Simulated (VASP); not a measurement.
# H2CClF: molecular dynamics, part 3 of 3

How do the atoms of H2CClF move at these temperatures? The start is a cell from a database of measured crystal structures.

VASP 6.6.1; PBE; plane waves and PAW (Cl, F, C, H).

So far. Step 3 (Going on with the relaxation): The run ended after 4 ionic steps, 0.001 eV below its first step, once forces and stress met EDIFFG = -0.03. Step 4 (Relax the host again, on a new basis): The start already met the threshold, so nothing moved.

## 5. Molecular dynamics (continued)

Parts of OUTCAR (step 5):

```text
   k-points           NKPTS =      1   k-points in BZ     NKDIM =      1   number of bands    NBANDS=    108

   ENCUT  =  340.0 eV  24.99 Ry    5.00 a.u.  16.24 12.93 16.24*2*pi/ulx,y,z

   NELECT =     160.0000    total number of electrons

 E-fermi :  -1.1553

 k-point     1 :       0.0000    0.0000    0.0000
  band No.  band energies     occupation
    ...
     76      -2.7492      2.00000
     77      -2.6284      2.00000
     78      -2.5221      2.00000
     79      -2.4167      2.00000
     80      -2.2688      2.00000
     81       2.6266      0.00000
     82       3.5615      0.00000
     83       3.5803      0.00000
     84       3.6512      0.00000
     85       3.7436      0.00000
    ...

  Total      -35.2124411    -42.3800520    -43.7314702     -2.2082011     -4.4382036     -1.6724585
  in kB      -93.1898877   -112.1590028   -115.7355374     -5.8440143    -11.7457263     -4.4261692
  external PRESSURE =    -107.0281426 kB  Pullay stress =       0.0000000 kB

 POSITION                                       TOTAL-FORCE (eV/Angst)
 -----------------------------------------------------------------------------------
      2.92768      2.72935      4.25823        -0.198978      0.094891     -0.281994
      5.03565      2.33141     -3.23506        -0.499284     -0.106551      0.424330
      3.22302     -2.29200      4.93847        -0.327037      0.074250     -0.220240
     -2.41284      2.38618      4.31278         0.653151     -0.631273      0.586957
      0.18550     -0.00875      2.54339        -1.337713     -0.121247      1.271870
     -1.57643      0.11047      9.17743         0.303952     -0.706588     -1.717315
     -0.13077      4.21904      2.31225         1.019607     -0.169288     -0.329250
      4.58381      0.26880      2.81376        -0.304650      0.085629     -0.175368
      2.01363      1.73375      6.40316         0.430743     -0.455250      0.829267
      3.74516      2.34221     -0.93584        -0.031430      0.010121     -0.703930
      8.12718      1.98652     -0.79881        -0.092054      0.226889      0.144593
     -2.95012      2.48293      7.00666         0.674010     -0.434649     -0.305222
      1.20113      3.99483     -0.03897         0.501443      0.779937      3.033263
      6.80440      0.16406      1.60304        -0.621567      0.750445     -0.578041
     -5.52912      3.26977      7.51749        -0.194283      0.774443      0.607700
     -0.62965     -0.03408      6.48415        -0.616880     -0.090247      1.240855
      1.90059      2.89781      5.67105         0.741295      0.188916      0.478251
      3.51337      2.60273     -2.32871        -0.010040      0.338987      0.729714
      1.70602     -1.41760      5.33740         0.044446      1.033565     -0.985381
     -3.31531      2.90908      5.76977        -2.616281      1.830873     -1.815466
      1.50328      0.18226      1.52613         0.719571     -0.546340     -2.326797
     -0.26179     -0.19801      7.82782         0.236741      1.129511      0.213099
      1.42292      4.33561      1.46156        -0.607986      0.490355     -2.588399
      5.62948      0.99554      1.57477         1.164209     -0.801610      0.832448
[...]
-----------------------------------------------------------------------------------
    total drift:                               -0.008265      0.007120     -0.014197

  FREE ENERGIE OF THE ION-ELECTRON SYSTEM (eV)
  ---------------------------------------------------
  free  energy   TOTEN  =      -179.1535359386 eV

  energy  without entropy=     -179.1535359385  energy(sigma->0) =     -179.15353594

[... 6 further parts left out ...]
```

Rows from the run:

| time (fs) | T (K) | potential (meV/atom) |
| --- | --- | --- |
| 0.5 | 501 | 0.0 |
| 9.0 | 259 | 32.2 |
| 17.0 | 419 | 18.6 |
| 25.5 | 323 | 38.5 |
| 33.5 | 486 | 23.3 |
| 42.0 | 397 | 39.9 |
| 50.5 | 556 | 25.4 |
| 58.5 | 386 | 51.7 |
| 67.0 | 475 | 46.5 |
| 75.0 | 407 | 62.7 |
| 83.5 | 579 | 47.8 |
| 92.0 | 483 | 64.6 |
| 100.0 | 563 | 56.6 |
| 108.5 | 442 | 72.1 |
| 116.5 | 474 | 70.3 |
| 125.0 | 497 | 72.3 |

Mean square displacement at the end: Cl 0.30 Å², F 0.84 Å², C 0.51 Å², H 1.4 Å².

Positions (Å) and forces (eV/Å) at 125.0 fs:

```xyz
40
Lattice="-7.278 4.349 6.690 3.037 -4.349 6.771 7.278 4.349 -6.690" Properties=species:S:1:pos:R:3:forces:R:3 pbc="T T T"
Cl    2.928    2.729    4.258   -0.199    0.095   -0.282
Cl    5.036    2.331   -3.235   -0.499   -0.107    0.424
Cl    3.223   -2.292    4.938   -0.327    0.074   -0.220
Cl   -2.413    2.386    4.313    0.653   -0.631    0.587
Cl    0.185   -0.009    2.543   -1.338   -0.121    1.272
Cl   -1.576    0.110    9.177    0.304   -0.707   -1.717
Cl   -0.131    4.219    2.312    1.020   -0.169   -0.329
Cl    4.584    0.269    2.814   -0.305    0.086   -0.175
F     2.014    1.734    6.403    0.431   -0.455    0.829
F     3.745    2.342   -0.936   -0.031    0.010   -0.704
F     8.127    1.987   -0.799   -0.092    0.227    0.145
F    -2.950    2.483    7.007    0.674   -0.435   -0.305
F     1.201    3.995   -0.039    0.501    0.780    3.033
F     6.804    0.164    1.603   -0.622    0.750   -0.578
F    -5.529    3.270    7.517   -0.194    0.774    0.608
F    -0.630   -0.034    6.484   -0.617   -0.090    1.241
C     1.901    2.898    5.671    0.741    0.189    0.478
C     3.513    2.603   -2.329   -0.010    0.339    0.730
C     1.706   -1.418    5.337    0.044    1.034   -0.985
C    -3.315    2.909    5.770   -2.616    1.831   -1.815
C     1.503    0.182    1.526    0.720   -0.546   -2.327
C    -0.262   -0.198    7.828    0.237    1.130    0.213
C     1.423    4.336    1.462   -0.608    0.490   -2.588
C     5.629    0.996    1.575    1.164   -0.802    0.832
H     0.855    2.968    5.521   -1.364    0.400   -1.165
H     5.765   -2.520    4.117    0.993    1.381    0.142
H     1.248   -1.015    4.337    0.732   -0.709    1.731
H    -4.399    2.616    5.506    1.325    0.034    0.765
H     2.458    0.460    1.992   -0.251   -0.001    0.215
H     0.133   -1.234    7.944   -0.261    0.571    0.142
H     2.189    3.637    1.798   -0.202   -0.376    0.169
H     5.945    1.974    2.064   -0.568   -0.706   -1.223
H     2.250    3.782    6.217    0.226   -0.101    0.318
H     3.298    3.726   -2.405   -0.073   -1.579    0.000
H     1.968   -0.576    6.068   -0.344   -1.153   -0.742
H    -3.284    4.049    5.668    0.219   -1.082    0.612
H     1.160    0.858    0.731    0.441    0.258   -0.081
H     0.411    0.659    8.079   -0.093   -0.769   -0.175
H     1.785    5.392    1.474   -0.349   -0.519   -0.099
H     5.152    0.892    0.551    0.530    0.612    1.010
```

This step gave:

```yaml
electronic_cycles: 1017
electrons: 160
mean_temperature_over_the_second_half: 488.4 K
mean_potential_energy_over_the_second_half: -4.490 eV/atom
```

The pair distribution g(r) has structure finer than the step of the table below, so its rows give means over 0.25 Å, whole bins alone (the curve runs from 0.0429 to 5.96 Å). Peaks (Å: height): H-H 1.843: 5.98, 4.500: 1.63; H-Cl 2.357: 6.27, 5.614: 1.58; H-F 2.014: 8.35, 3.129: 1.82, 4.929: 1.48; Cl-Cl 3.300: 2.52, 3.557: 2.39, 3.986: 2.90, 4.329: 2.69; Cl-F 2.614: 3.65, 4.157: 2.11, 4.671: 1.95, 5.271: 2.17.

Second half of the stage. Pair distribution g(r) against r; means over each step:

| r (Å) | H-H | H-Cl | H-F | Cl-Cl | Cl-F | F-F |
| --- | --- | --- | --- | --- | --- | --- |
| 1.25 | 0 | 0 | 0 | 0 | 0 | 0 |
| 1.50 | 0.0270 | 0 | 0 | 0 | 0 | 0 |
| 1.75 | 2.47 | 0 | 0.183 | 0 | 0 | 0 |
| 2.00 | 1.26 | 0.0215 | 4.97 | 0 | 0 | 0 |
| 2.25 | 0.218 | 2.70 | 1.90 | 0 | 0.0958 | 0 |
| 2.50 | 0.120 | 2.61 | 0.848 | 0 | 2.16 | 0 |
| 2.75 | 0.364 | 0.771 | 0.555 | 0 | 1.47 | 0.771 |
| 3.00 | 0.740 | 0.654 | 1.05 | 0 | 0.215 | 1.77 |
| 3.25 | 0.521 | 1.04 | 1.05 | 1.04 | 0.393 | 2.08 |
| 3.50 | 0.870 | 0.832 | 1.22 | 2.03 | 0.567 | 1.49 |
| 3.75 | 1.20 | 0.969 | 0.839 | 1.07 | 0.629 | 0.671 |
| 4.00 | 1.06 | 0.870 | 0.721 | 1.85 | 1.47 | 1.05 |
| 4.25 | 1.28 | 0.838 | 0.758 | 1.61 | 1.53 | 0.993 |
| 4.50 | 1.35 | 0.819 | 0.532 | 1.65 | 1.41 | 1.14 |
| 4.75 | 1.03 | 1.26 | 0.681 | 0.857 | 1.55 | 0.849 |
| 5.00 | 1.03 | 0.900 | 1.21 | 0.627 | 1.18 | 0.591 |
| 5.25 | 1.06 | 0.991 | 0.955 | 0.372 | 1.76 | 0.584 |
| 5.50 | 1.03 | 1.46 | 0.931 | 0.789 | 1.32 | 0.488 |
| 5.75 | 0.718 | 1.38 | 1.14 | 0.542 | 1.08 | 0.371 |

Beyond half the shortest lattice vector, 4.3 Å, g(r) counts periodic images.

From every step, with the plain mean of all displacements taken off; figures from the saved frames alone differ a little. Table of mean square displacement by time:

| time (fs) | Cl (Å²) | F (Å²) | C (Å²) | H (Å²) |
| --- | --- | --- | --- | --- |
| 5 | 5.0e-4 | 0.00185 | 0.0023 | 0.0159 |
| 10 | 0.00195 | 0.00645 | 0.0074 | 0.0311 |
| 15 | 0.004 | 0.0137 | 0.0141 | 0.0503 |
| 20 | 0.0073 | 0.0232 | 0.0269 | 0.0671 |
| 25 | 0.0114 | 0.0351 | 0.0404 | 0.0929 |
| 30 | 0.0179 | 0.0480 | 0.0534 | 0.123 |
| 35 | 0.0257 | 0.062 | 0.0633 | 0.205 |
| 40 | 0.0361 | 0.0772 | 0.0771 | 0.297 |
| 45 | 0.0481 | 0.0946 | 0.0956 | 0.388 |
| 50 | 0.0608 | 0.116 | 0.124 | 0.440 |
| 55 | 0.0756 | 0.142 | 0.160 | 0.462 |
| 60 | 0.0905 | 0.170 | 0.192 | 0.536 |
| 65 | 0.110 | 0.200 | 0.214 | 0.616 |
| 70 | 0.129 | 0.232 | 0.226 | 0.772 |
| 75 | 0.152 | 0.269 | 0.247 | 0.847 |
| 80 | 0.169 | 0.310 | 0.267 | 0.958 |
| 85 | 0.186 | 0.357 | 0.301 | 0.961 |
| 90 | 0.201 | 0.411 | 0.338 | 1.01 |
| 95 | 0.215 | 0.471 | 0.374 | 1.05 |
| 100 | 0.232 | 0.536 | 0.397 | 1.12 |
| 105 | 0.247 | 0.601 | 0.412 | 1.27 |
| 110 | 0.268 | 0.668 | 0.431 | 1.35 |
| 115 | 0.287 | 0.732 | 0.449 | 1.46 |
| 120 | 0.316 | 0.801 | 0.477 | 1.37 |

## 6. Summary of results

```json
{
  "stage 1 (nhc, 500 to 500 K)": "mean temperature over the second half 488 K"
}
```

In words: Over the second half of the last stage the temperature averages 488 K, against a target of 500 K at its end. The stage lasts 124 fs, and over its second half the mean square displacements average 0.21 Å² for Cl, 0.48 Å² for F, 0.35 Å² for C and 1.1 Å² for H. In the last stage the displacement of H keeps growing, which in so short a run need not be diffusion: turning groups and slow vibrations look alike. The run is short and the cell small, so averages carry sampling noise and a crystal can overheat past its melting point. Pair distances beyond half the cell's width count periodic images.

Wall times in the study that this comes from, which may hold more runs than are used here (VASP, PBE, H2CClF), all on 4 MPI ranks of AMD EPYC 7R43 (Zen 3), shared host:

| run | atoms | k-mesh | cutoff | runs | wall time |
| --- | --- | --- | --- | --- | --- |
| cell relaxation (not converged) | 10 | 3×4×3 | 520 eV | 1 | 4.5 min |
| cell relaxation | 10 | 3×4×3 | 520 eV | 2 | 18 to 41 s each |
| dynamics of 250 steps | 40 | 1×1×1 | 340 eV | 1 | 24 min |

[Lines on the potential files, build, host, timing and source positions are cut from VASP's logs without a mark.]

[Logs are printed without paths, hosts, clocks, repeated set-up lines and the standing remarks that a program may print on its own settings, such as how far it seeks lower states.]

[Hosts, paths, dates, database ids (printed as entryN), source tags and the programs' standing remarks are cut or masked in the printed files.]

[Runs that stopped without an error message from VASP are left out.]
